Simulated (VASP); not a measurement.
# TiHg in VASP: a series of runs, part 2 of 2

VASP 6.6.1. The steps go on from the part before.

## Step 3: Single point, r2SCAN (uniaxial strain along a: -2.0 %, then relaxed in part)

File POSCAR:

```
TiHg
1.0
    2.9252073786      0.0000000000      0.0000000000
    0.0000000000      2.9986377973      0.0000000000
    0.0000000000      0.0000000000      4.1455350679
Ti Hg
1 1
Direct
    0.5000000000      0.5000000000      0.5000000000
    0.0000000000      0.0000000000      0.0000000000
```

File INCAR.step1:

```
SYSTEM = TiHg
ALGO = Normal
EDIFF = 1E-4
ENCUT = 520
GGA = PE
ISMEAR = 0
LASPH = .TRUE.
LCHARG = .FALSE.
LREAL = .FALSE.
LWAVE = .TRUE.
NBANDS = 19
NELM = 80
PREC = Accurate
SIGMA = 0.1
```

File INCAR.step2:

```
SYSTEM = TiHg
ALGO = Normal
EDIFF = 1E-6
ENCUT = 520
ISIF = 2
ISMEAR = 0
ISTART = 1
LASPH = .TRUE.
LCHARG = .TRUE.
LELF = .TRUE.
LMIXTAU = .TRUE.
LREAL = .FALSE.
LVHAR = .TRUE.
LWAVE = .FALSE.
METAGGA = R2SCAN
NBANDS = 19
NELM = 80
PREC = Accurate
SIGMA = 0.1
```

File KPOINTS:

```
k-points
0
G
  14 14 10
  0 0 0
```

Potentials or basis: VASP PAW PBE potentials, release 64 (Ti_sv, Hg).

Launch:

```sh
> cat potpaw_PBE.64/Ti_sv/POTCAR potpaw_PBE.64/Hg/POTCAR > POTCAR
> cp INCAR.step1 INCAR
> mpirun -np 1 vasp_std > vasp.out
> cp INCAR.step2 INCAR
> mpirun -np 1 vasp_std > vasp.out
```

OUTCAR:

```text
SYSTEM = TiHg
   EDIFF = 1E-6
   ENCUT = 520
   ISIF = 2
   ISMEAR = 0
   ISTART = 1
   LASPH = .TRUE.
   LREAL = .FALSE.
   METAGGA = R2SCAN
   NELM = 80
   PREC = Accurate

 ion  position               nearest neighbor table
   1  0.500  0.500  0.500-   2 2.95   2 2.95   2 2.95   2 2.95   2 2.95   2 2.95   2 2.95   2 2.95

   2  0.000  0.000  0.000-   1 2.95   1 2.95   1 2.95   1 2.95   1 2.95   1 2.95   1 2.95   1 2.95

  LATTYP: Found a simple orthorhombic cell.
 ALAT       =     2.9252073786
 B/A-ratio  =     1.0251026369
 C/A-ratio  =     1.4171764704

  Lattice vectors:

 A1 = (   2.9252073786,   0.0000000000,   0.0000000000)
 A2 = (   0.0000000000,   2.9986377973,   0.0000000000)
 A3 = (   0.0000000000,   0.0000000000,   4.1455350679)

Analysis of symmetry for initial positions (statically):
=====================================================================
 Subroutine PRICEL returns:
 Original cell was already a primitive cell.

 Routine SETGRP: Setting up the symmetry group for a
 simple orthorhombic supercell.

 Subroutine GETGRP returns: Found  8 space group operations
 (whereof  8 operations were pure point group operations)
 out of a pool of  8 trial point group operations.

The static configuration has the point symmetry D_2h.

Analysis of symmetry for dynamics (positions and initial velocities):
=====================================================================
 Subroutine PRICEL returns:
 Original cell was already a primitive cell.

 Routine SETGRP: Setting up the symmetry group for a
 simple orthorhombic supercell.

 Subroutine GETGRP returns: Found  8 space group operations
 (whereof  8 operations were pure point group operations)
 out of a pool of  8 trial point group operations.

The dynamic configuration has the point symmetry D_2h.

 Subroutine INISYM returns: Found  8 space group operations
[... 112 lines left out ...]
   ISMEAR =     0;   SIGMA  =   0.10  broadening in eV -4-tet -1-fermi 0-gaus
   EFERMI_NEDOS =   21; number of points for ismear=-14 and -15
   IALGO  =     38    algorithm
   IMIX   =      4    mixing-type and parameters
     AMIX     =   0.40;   BMIX     =  1.00
     AMIX_MAG =   1.60;   BMIX_MAG =  1.00
  volume/ion in A,a.u.               =      18.18       122.70
  Fermi-wavevector in a.u.,A,eV,Ry     =   1.425361  2.693541 27.642324  2.031654
  Thomas-Fermi vector in A             =   2.545753
   LORBIT       =      0    0 simple, 1 ext, 2 COOP (PROOUT), +10 PAW based schemes
   METAGGA = R2SCAN    functional components
   LHFCALC =     F    Hartree Fock is set to
   AEXX    =    0.0000 exact exchange contribution
   IVDW    =     0    specifies the selected vdW correction
   LEPSILON=     F    determine dielectric tensor
   LRPA    =     F    only Hartree local field effects (RPA)
 non-spin polarized calculation
 Gauss-broadening in eV      SIGMA  =   0.10
  energy-cutoff  :      520.00
  volume of cell :       36.36
 maximum number of plane-waves:      1007
 NGX is ok and might be reduce to    24
   NGX = 11   NGY = 11   NGZ = 15

 number of electron      23.9999998 magnetization

 Free energy of the ion-electron system (eV)
  ---------------------------------------------------
  ext. energy  EPLUGINS =         0.00000000
  ---------------------------------------------------
  free energy    TOTEN  =       -62.40692594 eV

  energy without entropy =      -62.39623077  energy(sigma->0) =      -62.40157836

 E-fermi :   6.4895     XC(G=0): -12.7781

 val. band max:        6.4894858650   @ k =   0.1429   0.3571   0.0000
 cond. band min:       6.4900387119   @ k =   0.1429   0.4286   0.0000
 fundamental gap:      0.0005528468
 Fermi energy:         6.4894966251

 k-point     1 :       0.0000    0.0000    0.0000
  band No.  band energies     occupation
      1     -52.9649      2.00000
      2     -28.3692      2.00000
      3     -27.9546      2.00000
      4     -27.8846      2.00000
      5      -3.4964      2.00000
      6      -2.6721      2.00000
[... 505 lines left out ...]
      6      -1.8551      2.00000
[... 11 lines left out ...]
     18      15.6448      0.00000
     19      16.7704      0.00000

 [... further k-points ...]

------------------------ aborting loop because EDIFF is reached ----------------------------------------

  FORCE on cell =-STRESS in cart. coord.  units (eV):
  Direction    XX          YY          ZZ          XY          YZ          ZX
  --------------------------------------------------------------------------------------
  -------------------------------------------------------------------------------------
  Total        0.7750698      0.1838765      0.1532895     -0.0000000      0.0000000      0.0000000
  in kB       34.1499526      8.1016908      6.7540097     -0.0000000      0.0000000      0.0000000
  external PRESSURE =      16.3352177 kB  Pullay stress =       0.0000000 kB

 VOLUME and BASIS-vectors are now :
 -----------------------------------------------------------------------------
  energy-cutoff  :      520.00
  volume of cell :       36.36
      direct lattice vectors                 reciprocal lattice vectors
     2.925207379  0.000000000  0.000000000     0.341856105  0.000000000  0.000000000
     0.000000000  2.998637797  0.000000000     0.000000000  0.333484758  0.000000000
     0.000000000  0.000000000  4.145535068     0.000000000  0.000000000  0.241223385

 POSITION                                       TOTAL-FORCE (eV/Angst)
 -----------------------------------------------------------------------------------
      1.46260      1.49932      2.07277         0.000000      0.000000      0.000000
      0.00000      0.00000      0.00000         0.000000      0.000000      0.000000
 -----------------------------------------------------------------------------------
    total drift:                                0.000000      0.000000     -0.000000

  FREE ENERGIE OF THE ION-ELECTRON SYSTEM (eV)
  ---------------------------------------------------
  free  energy   TOTEN  =       -62.4069259378 eV

  energy  without entropy=      -62.3962307726  energy(sigma->0) =      -62.40157836
```

OSZICAR.step1:

```text
N       E                     dE             d eps       ncg     rms          rms(c)
DAV:   1     0.237775372314E+03    0.23778E+03   -0.12992E+04 14680   0.146E+03
DAV:   2     0.698078336425E+01   -0.23079E+03   -0.22455E+03 14758   0.401E+02
DAV:   3    -0.861984623129E+01   -0.15601E+02   -0.15396E+02 23911   0.971E+01
DAV:   4    -0.915995073418E+01   -0.54010E+00   -0.53590E+00 17052   0.143E+01
DAV:   5    -0.917144573664E+01   -0.11495E-01   -0.11493E-01 17248   0.198E+00    0.998E+00
DAV:   6    -0.812877838462E+01    0.10427E+01   -0.37597E+00 15595   0.192E+01    0.383E+00
DAV:   7    -0.803756663862E+01    0.91212E-01   -0.59622E-01 16472   0.690E+00    0.373E+00
DAV:   8    -0.801436655511E+01    0.23200E-01   -0.96330E-02 16471   0.284E+00    0.160E+00
DAV:   9    -0.801268453513E+01    0.16820E-02   -0.12036E-02 16692   0.115E+00    0.157E-01
DAV:  10    -0.801282505712E+01   -0.14052E-03   -0.10771E-03 20245   0.280E-01    0.820E-02
DAV:  11    -0.801281979715E+01    0.52600E-05   -0.25932E-04 13124   0.144E-01
   1 F= -.80128198E+01 E0= -.80065875E+01  d E =-.124647E-01
```

It took 18 min on 1 thread of Intel Xeon 8259CL, shared host; peak memory 0.39 GiB.

What came out:

```yaml
Free_energy: -62.4069 eV
Pressure: 1.6 GPa
Band_gap_on_the_k_mesh: zero (bands 12 and 13 overlap by 1.25 eV)
```

Caveat: the cell differs from its parent crystal (uniaxial strain along a: -2.0 %, then relaxed in part); the PAW data sets were made with another functional, which shifts forces and pressure a little; spin-orbit coupling is left out, which moves the levels of the heavy elements.

## Step 4: Single point, r2SCAN (shear of c along a, cell held: +1.0 %)

File POSCAR:

```
TiHg
1.0
    2.9849054884      0.0000000000      0.0000000000
    0.0000000000      2.9849054884      0.0000000000
    0.0410862255      0.0000000000      4.1086225470
Ti Hg
1 1
Direct
    0.5000000000      0.5000000000      0.5000000000
    0.0000000000      0.0000000000      0.0000000000
```

File INCAR.step1:

```
PREC = Accurate
ENCUT = 550
ISMEAR = 0
SIGMA = 0.1
LREAL = False
LASPH = True
NELM = 120
NBANDS = 19
GGA = PE
ALGO = Normal
EDIFF = 1E-5
LWAVE = True
LCHARG = False
GGA_COMPAT = False
```

File INCAR.step2:

```
PREC = Accurate
ENCUT = 550
EDIFF = 1E-6
ISMEAR = 0
SIGMA = 0.1
LREAL = False
LASPH = True
NELM = 120
ALGO = Normal
ISIF = 2
LWAVE = False
LCHARG = True
METAGGA = R2SCAN
LMIXTAU = True
LELF = True
LVHAR = True
NBANDS = 19
ISTART = 1
GGA_COMPAT = False
```

File KPOINTS:

```
regular mesh
0
Gamma
  14 14 10
```

Launch:

```sh
> cat potpaw_PBE.64/Ti_sv/POTCAR potpaw_PBE.64/Hg/POTCAR > POTCAR
> cp INCAR.step1 INCAR
> mpirun -np 1 vasp_std > vasp.out
> cp INCAR.step2 INCAR
> mpirun -np 1 vasp_std > vasp.out
```

Run time: 32 min. Hardware: 1 thread of Oxide Virtual Turin-like, shared host; peak memory 0.49 GiB.

The run converged. Its results:

```
Free energy            : -62.4132 eV
Pressure               : 0.8 GPa
Band gap on the k mesh : zero (bands 12 and 13 overlap by 1.15 eV)
```

Stress tensor (GPa, compression positive):
```
 0.86  0.00 -0.80
 0.00  0.87  0.00
-0.80  0.00  0.71
```

Levels at points of the mesh, in eV from the Fermi level:
| k point | band 8 | band 9 | band 10 | band 11 | band 12 | band 13 | band 14 | band 15 | band 16 | band 17 |
| --- | --- | --- | --- | --- | --- | --- | --- | --- | --- | --- |
| (0.00, 0.00, 0.00) | -7.37 | -7.37 | -6.88 | -0.58 | -0.34 | 0.88 | 2.10 | 2.10 | 2.89 | 7.52 |
| (0.50, 0.00, 0.00) | -7.61 | -7.18 | -3.88 | -3.66 | -1.18 | -0.38 | 1.53 | 1.94 | 3.77 | 7.99 |
| (0.00, 0.50, 0.00) | -7.61 | -7.18 | -3.88 | -3.66 | -1.18 | -0.38 | 1.53 | 1.94 | 3.77 | 8.00 |
| (0.50, 0.50, 0.00) | -7.84 | -6.12 | -2.10 | 0.29 | 0.29 | 1.22 | 1.22 | 1.63 | 3.34 | 4.52 |
| (0.00, 0.00, 0.50) | -7.32 | -6.91 | -6.86 | -5.03 | -0.84 | 0.79 | 1.41 | 1.41 | 2.84 | 12.70 |
| (0.50, 0.00, 0.50) | -7.31 | -7.30 | -3.75 | -1.87 | -0.98 | -0.33 | 1.96 | 2.11 | 2.14 | 3.69 |
| (0.00, 0.50, 0.50) | -7.32 | -7.29 | -3.75 | -1.86 | -0.99 | -0.33 | 1.96 | 2.10 | 2.14 | 3.69 |
| (0.50, 0.50, 0.50) | -7.11 | -6.12 | -2.08 | -1.73 | -1.73 | 1.45 | 1.78 | 3.35 | 5.86 | 5.86 |

Caveat: the cell differs from its parent crystal (shear of c along a, cell held: +1.0 %); the PAW data sets were made with another functional, which shifts forces and pressure a little; spin-orbit coupling is left out, which moves the levels of the heavy elements.

## Step 5: The runs side by side

| cell | cutoff (eV) | gap on the mesh (eV) | pressure (GPa) |
| --- | --- | --- | --- |
| a = 2.925, b = 3.000, c = 4.129 Å, 2 atoms | 520 | none | 2.1 |
| a = 2.925, b = 2.999, c = 4.146 Å, 2 atoms | 520 | none | 1.6 |
| a = 2.985, b = 2.985, c = 4.109 Å, angles 90.0, 89.4, 90.0°, 2 atoms | 550 | none | 0.8 |

Alike in all rows: task single point; level r2SCAN; potentials or basis VASP PAW PBE potentials, release 64 (Ti_sv, Hg); no spin polarisation; k mesh 14 × 14 × 10; smearing gaussian 0.1 eV.

Caveats: the PAW data sets were made with another functional, which shifts forces and pressure a little; spin-orbit coupling is left out, which moves the levels of the heavy elements.

Total energies depend on the potentials used, so only differences within one code and one set of settings carry meaning.
